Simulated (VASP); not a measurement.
# LiRh (P-6m2) in VASP: single point with r2SCAN

Aim: the single point of LiRh with r2SCAN.

All numbers are computed with VASP 6.6.1; they aren't measurements. Logs are shortened: lines on timing, memory, paths and dates and some standing lists are left out, and cuts for length are marked.

### 1 The cell of the first run

It takes space group P-6m2 (No. 187, hexagonal). The conventional cell has a = 2.652 Å, b = 2.652 Å, c = 4.327 Å, α = 90.00°, β = 90.00°, γ = 120.00°. Within 3.5 Å of Li (site symmetry -6m2) lie 6 Rh at 2.65 Å and 6 Li at 2.65 Å. Rh (site symmetry -6m2) has 6 Li at 2.65 Å and 6 Rh at 2.65 Å within 3.5 Å.

### 2 Single point, r2SCAN, collinear spin, ferromagnetic start

The input, POSCAR:

```
LiRh
1.0
    2.6523004602      0.0000000000      0.0000000000
   -1.3261502301      2.2969595770      0.0000000000
    0.0000000000      0.0000000000      4.3266044100
Li Rh
1 1
Direct
    0.0000000000      0.0000000000      0.5000000000
    0.6666666667      0.3333333333      0.0000000000
```

The input, INCAR.step1:

```
PREC = Accurate
ENCUT = 520
ISMEAR = -1
SIGMA = 0.08
LREAL = F
LASPH = T
NELM = 150
ISPIN = 2
MAGMOM = 0 1
LMAXMIX = 4
NBANDS = 20
GGA = PE
ALGO = Normal
EDIFF = 1E-4
LWAVE = T
LCHARG = F
```

The input, INCAR.step2:

```
PREC = Accurate
ENCUT = 520
EDIFF = 1E-6
ISMEAR = -1
SIGMA = 0.08
LREAL = F
LASPH = T
NELM = 150
ALGO = Normal
ISIF = 2
LWAVE = F
LCHARG = F
ISPIN = 2
MAGMOM = 0 1
LORBIT = 11
LMAXMIX = 4
METAGGA = R2SCAN
LMIXTAU = T
NBANDS = 20
ISTART = 1
```

The input, KPOINTS:

```
regular mesh
0
Gamma
  16 16 9
```

Potentials or basis: VASP PAW PBE potentials, release 64 (Li_sv, Rh_pv).

The run is started by

```
cat potpaw_PBE.64/Li_sv/POTCAR potpaw_PBE.64/Rh_pv/POTCAR > POTCAR
cp INCAR.step1 INCAR
mpirun -np 1 vasp_std > vasp.out
cp INCAR.step2 INCAR
mpirun -np 1 vasp_std > vasp.out
```

OUTCAR:

```text
PREC = Accurate
   ENCUT = 520
   EDIFF = 1E-6
   ISMEAR = -1
   LREAL = F
   LASPH = T
   NELM = 150
   ISIF = 2
   ISPIN = 2
   LORBIT = 11
   METAGGA = R2SCAN
   ISTART = 1

 ion  position               nearest neighbor table
   1  0.000  0.000  0.500-   2 2.65   2 2.65   2 2.65   2 2.65   2 2.65   2 2.65
   2  0.667  0.333  0.000-   1 2.65   1 2.65   1 2.65   1 2.65   1 2.65   1 2.65

  LATTYP: Found a hexagonal cell.
 ALAT       =     2.6523004602
 C/A-ratio  =     1.6312648114

  Lattice vectors:

 A1 = (   2.6523004602,   0.0000000000,   0.0000000000)
 A2 = (  -1.3261502301,   2.2969595770,   0.0000000000)
 A3 = (   0.0000000000,   0.0000000000,   4.3266044100)

Analysis of symmetry for initial positions (statically):
=====================================================================
 Subroutine PRICEL returns:
 Original cell was already a primitive cell.

 Routine SETGRP: Setting up the symmetry group for a
 hexagonal supercell.

 Subroutine GETGRP returns: Found 12 space group operations
 (whereof 12 operations were pure point group operations)
 out of a pool of 24 trial point group operations.

The static configuration has the point symmetry D_3h.

Analysis of symmetry for dynamics (positions and initial velocities):
=====================================================================
 Subroutine PRICEL returns:
 Original cell was already a primitive cell.

 Routine SETGRP: Setting up the symmetry group for a
 hexagonal supercell.

 Subroutine GETGRP returns: Found 12 space group operations
 (whereof 12 operations were pure point group operations)
 out of a pool of 24 trial point group operations.

The dynamic configuration has the point symmetry D_3h.

Analysis of structural, dynamic, and magnetic symmetry:
=====================================================================
 Subroutine PRICEL returns:
 Original cell was already a primitive cell.

 Routine SETGRP: Setting up the symmetry group for a
 hexagonal supercell.

 Subroutine GETGRP returns: Found 12 space group operations
 (whereof 12 operations were pure point group operations)
 out of a pool of 24 trial point group operations.

The overall configuration has the point symmetry D_3h.

 Subroutine INISYM returns: Found 12 space group operations
 (whereof 12 operations are pure point group operations),
 and found     1 'primitive' translations

----------------------------------------------------------------------------------------

                                     Primitive cell

  volume of cell :      26.3587

  direct lattice vectors                    reciprocal lattice vectors
     2.652300460  0.000000000  0.000000000     0.377031190  0.217679059  0.000000000
    -1.326150230  2.296959577  0.000000000     0.000000000  0.435358119  0.000000000
     0.000000000  0.000000000  4.326604410     0.000000000  0.000000000  0.231128133

  length of vectors
     2.652300460  2.652300460  4.326604410     0.435358119  0.435358119  0.231128133

  position of ions in fractional coordinates (direct lattice)
     0.000000000  0.000000000  0.500000000
     0.666666667  0.333333333  0.000000000

  ion indices of the primitive-cell ions
   primitive index   ion index
                 1           1
                 2           2

----------------------------------------------------------------------------------------

 KPOINTS: regular mesh

Automatic generation of k-mesh.
 Grid dimensions read from file:
 generate k-points for:   16   16    9

 Generating k-lattice:

  Cartesian coordinates                     Fractional coordinates (reciprocal lattice)
     0.023564449  0.013604941  0.000000000     0.062500000  0.000000000  0.000000000
     0.000000000  0.027209882  0.000000000     0.000000000  0.062500000  0.000000000
     0.000000000  0.000000000  0.025680904     0.000000000  0.000000000  0.111111111

  Length of vectors
     0.027209882  0.027209882  0.025680904

  Shift w.r.t. Gamma in fractional coordinates (k-lattice)
     0.000000000  0.000000000  0.000000000

 Subroutine IBZKPT returns following result:
 ===========================================

 Found    150 irreducible k-points:

 Following reciprocal coordinates:
            Coordinates               Weight
  0.000000  0.000000  0.000000      1.000000
  0.062500 -0.000000  0.000000      6.000000
  0.125000 -0.000000  0.000000      6.000000
  0.187500  0.000000  0.000000      6.000000
  0.250000 -0.000000  0.000000      6.000000
  0.312500  0.000000  0.000000      6.000000
[... 16 lines left out ...]
  0.187500  0.187500  0.000000      6.000000
  0.250000  0.187500  0.000000     12.000000
 [... further k-points ...]
   k-points           NKPTS =    150   k-points in BZ     NKDIM =    150   number of bands    NBANDS=     20
   number of dos      NEDOS =    301   number of ions     NIONS =      2
   total plane-waves  NPLWV =  12800
   dimension x,y,z NGX =    20 NGY =   20 NGZ =   32
   dimension x,y,z NGXF=    40 NGYF=   40 NGZF=   64
   ions per type =               1   1
   NGX,Y,Z   is equivalent  to a cutoff of  12.54, 12.54, 12.30 a.u.
   NGXF,Y,Z  is equivalent  to a cutoff of  25.07, 25.07, 24.59 a.u.
 SYSTEM =  unknown system
   PREC   = accura    normal or accurate (medium, high low for compatibility)
   ISTART =      1    job   : 0-new  1-cont  2-samecut
   ICHARG =      0    charge: 1-file 2-atom 10-const
   ISPIN  =      2    spin polarized calculation?
   LNONCOLLINEAR =      F non collinear calculations
   LSORBIT =      F    spin-orbit coupling
   LASPH  =      T    aspherical Exc in radial PAW
   ENCUT  =  520.0 eV  38.22 Ry    6.18 a.u.   4.93  4.93  8.04*2*pi/ulx,y,z
   NELM   =    150;   NELMIN=  2; NELMDL=  0     # of ELM steps
   EDIFF  = 0.1E-05   stopping-criterion for ELM
   LREAL  =      F    real-space projection
   EDIFFG = 0.1E-04   stopping-criterion for IOM
   NSW    =      0    number of steps for IOM
   IBRION =     -1    ionic relax: 0-MD 1-quasi-New 2-CG
   NFREE  =      0    steps in history (QN), initial steepest desc. (CG)
   ISIF   =      2    stress and relaxation
   ISYM   =      2    0-nonsym 1-usesym 2-fastsym
   POTIM  = 0.5000    time-step for ionic-motion
   TEBEG  =    0.0;   TEEND  =   0.0 temperature during run
   PSTRESS=    0.0 pullay stress
   NELECT =      18.0000    total number of electrons
   NUPDOWN=      -1.0000    fix difference up-down
   EMIN   =  10.00;   EMAX   =-10.00  energy-range for DOS
   EFERMI =   0.00;   METHOD = LEGACY
   ISMEAR =    -1;   SIGMA  =   0.08  broadening in eV -4-tet -1-fermi 0-gaus
   EFERMI_NEDOS =   21; number of points for ismear=-14 and -15
   IALGO  =     38    algorithm
   IMIX   =      4    mixing-type and parameters
     AMIX     =   0.40;   BMIX     =  1.00
     AMIX_MAG =   1.60;   BMIX_MAG =  1.00
  volume/ion in A,a.u.               =      13.18        88.94
  Fermi-wavevector in a.u.,A,eV,Ry     =   1.441644  2.724311 28.277482  2.078336
  Thomas-Fermi vector in A             =   2.560253
   LORBIT       =     11    0 simple, 1 ext, 2 COOP (PROOUT), +10 PAW based schemes
   METAGGA = R2SCAN    functional components
   LHFCALC =     F    Hartree Fock is set to
   AEXX    =    0.0000 exact exchange contribution
   IVDW    =     0    specifies the selected vdW correction
   LEPSILON=     F    determine dielectric tensor
   LRPA    =     F    only Hartree local field effects (RPA)
 spin polarized calculation
  energy-cutoff  :      520.00
  volume of cell :       26.36
 maximum number of plane-waves:       734
 NGX is ok and might be reduce to    20
   NGX =  9   NGY =  9   NGZ = 17

 number of electron      18.0000011 magnetization      -0.0000711

 number of electron      18.0000011 magnetization       0.0000398

 Free energy of the ion-electron system (eV)
  ---------------------------------------------------
  ext. energy  EPLUGINS =         0.00000000
  ---------------------------------------------------
  free energy    TOTEN  =       -26.90506165 eV

  energy without entropy =      -26.86855872  energy(sigma->0) =      -26.88681018

 E-fermi :   6.5742     XC(G=0): -12.1100

 val. band max:        6.5725116452   @ k =   0.1250   0.0625   0.4444
 cond. band min:       6.5786031693   @ k =   0.3750   0.0000   0.1111
 fundamental gap:      0.0060915242
 Fermi energy:         6.5741657676

 spin component 1

 k-point     1 :       0.0000    0.0000    0.0000
  band No.  band energies     occupation
      1     -40.5377      1.00000
      2     -40.5375      1.00000
      3     -40.5375      1.00000
      4     -40.4361      1.00000
      5       0.3915      1.00000
      6       2.8094      1.00000
[... 12 lines left out ...]
     19      29.9833      0.00000
     20      32.7989      0.00000

 k-point     2 :       0.0625   -0.0000    0.0000
  band No.  band energies     occupation
      1     -40.5662      1.00000
      2     -40.5438      1.00000
      3     -40.5339      1.00000
      4     -40.4324      1.00000
      5       0.5410      1.00000
      6       2.8678      1.00000
[... 12 lines left out ...]
     19      30.8454      0.00000
     20      31.0673      0.00000
[... 465 lines left out ...]
      3     -40.4626      1.00000
      4     -40.3879      1.00000
      5       3.1165      1.00000
      6       3.2913      1.00000
[... 12 lines left out ...]
     19      27.9851      0.00000
     20      31.8316      0.00000

 k-point    24 :       0.2500    0.1875    0.0000
  band No.  band energies     occupation
      1     -41.0773      1.00000
      2     -40.7679      1.00000
      3     -40.4472      1.00000
      4     -40.3790      1.00000
      5       2.9017      1.00000
      6       3.4029      1.00000
[... 12 lines left out ...]
     19      27.3798      0.00000
     20      32.3272      0.00000

 [... further k-points ...]

 spin component 2

 k-point     1 :       0.0000    0.0000    0.0000
  band No.  band energies     occupation
      1     -40.5377      1.00000
      2     -40.5374      1.00000
      3     -40.5374      1.00000
      4     -40.4362      1.00000
      5       0.3915      1.00000
      6       2.8094      1.00000
[... 12 lines left out ...]
     19      29.9833      0.00000
     20      32.7940      0.00000

 k-point     2 :       0.0625   -0.0000    0.0000
  band No.  band energies     occupation
      1     -40.5661      1.00000
      2     -40.5438      1.00000
      3     -40.5338      1.00000
      4     -40.4324      1.00000
      5       0.5410      1.00000
      6       2.8678      1.00000
[... 12 lines left out ...]
     19      30.8453      0.00000
     20      31.0673      0.00000
[... 465 lines left out ...]
      3     -40.4625      1.00000
      4     -40.3879      1.00000
      5       3.1165      1.00000
      6       3.2913      1.00000
[... 12 lines left out ...]
     19      27.9851      0.00000
     20      31.8316      0.00000

 k-point    24 :       0.2500    0.1875    0.0000
  band No.  band energies     occupation
      1     -41.0772      1.00000
      2     -40.7678      1.00000
      3     -40.4471      1.00000
      4     -40.3791      1.00000
      5       2.9017      1.00000
      6       3.4030      1.00000
[... 12 lines left out ...]
     19      27.3798      0.00000
     20      32.3272      0.00000

 [... further k-points ...]

------------------------ aborting loop because EDIFF is reached ----------------------------------------

  FORCE on cell =-STRESS in cart. coord.  units (eV):
  Direction    XX          YY          ZZ          XY          YZ          ZX
  --------------------------------------------------------------------------------------
  -------------------------------------------------------------------------------------
  Total       -0.1577703     -0.1577703     -0.0371188      0.0000000      0.0000000     -0.0000000
  in kB       -9.5898696     -9.5898696     -2.2562184      0.0000000      0.0000000     -0.0000000
  external PRESSURE =      -7.1453192 kB  Pullay stress =       0.0000000 kB

 VOLUME and BASIS-vectors are now :
 -----------------------------------------------------------------------------
  energy-cutoff  :      520.00
  volume of cell :       26.36
      direct lattice vectors                 reciprocal lattice vectors
     2.652300460  0.000000000  0.000000000     0.377031190  0.217679059  0.000000000
    -1.326150230  2.296959577  0.000000000     0.000000000  0.435358119  0.000000000
     0.000000000  0.000000000  4.326604410     0.000000000  0.000000000  0.231128133

 POSITION                                       TOTAL-FORCE (eV/Angst)
 -----------------------------------------------------------------------------------
      0.00000      0.00000      2.16330         0.000000     -0.000000      0.000000
      1.32615      0.76565      0.00000        -0.000000      0.000000      0.000000
 -----------------------------------------------------------------------------------
    total drift:                               -0.000000      0.000000      0.000000

  FREE ENERGIE OF THE ION-ELECTRON SYSTEM (eV)
  ---------------------------------------------------
  free  energy   TOTEN  =       -26.9050616499 eV

  energy  without entropy=      -26.8685587166  energy(sigma->0) =      -26.88681018

 total charge

# of ion       s       p       d       tot
------------------------------------------
    1        2.035   0.031   0.000   2.066
    2        0.462   6.220   7.168  13.850
--------------------------------------------------
tot          2.498   6.250   7.168  15.916

 magnetization (x)

# of ion       s       p       d       tot
------------------------------------------
    1        0.000   0.000   0.000   0.000
    2       -0.000   0.000   0.000   0.000
--------------------------------------------------
tot         -0.000   0.000   0.000   0.000
```

Wall time 4.2 min (1 thread of Intel Xeon 6975P-C (Granite Rapids), shared host); peak memory 0.24 GiB.

What came out:

```yaml
Free_energy: -26.9051 eV
Band_gap_on_the_k_mesh: zero (filled and empty bands overlap)
Net_moment: 0.00 μB per cell
Valence_electrons_inside_the_program's_atomic_spheres: Li 2.07; Rh 13.85
```

Caveat: the cutoff is under 1.25 times the usual one of these potentials, so pressure, stress and relaxed cells hold a basis-set (Pulay) error; the PAW data sets were made with another functional, which shifts forces and pressure a little.
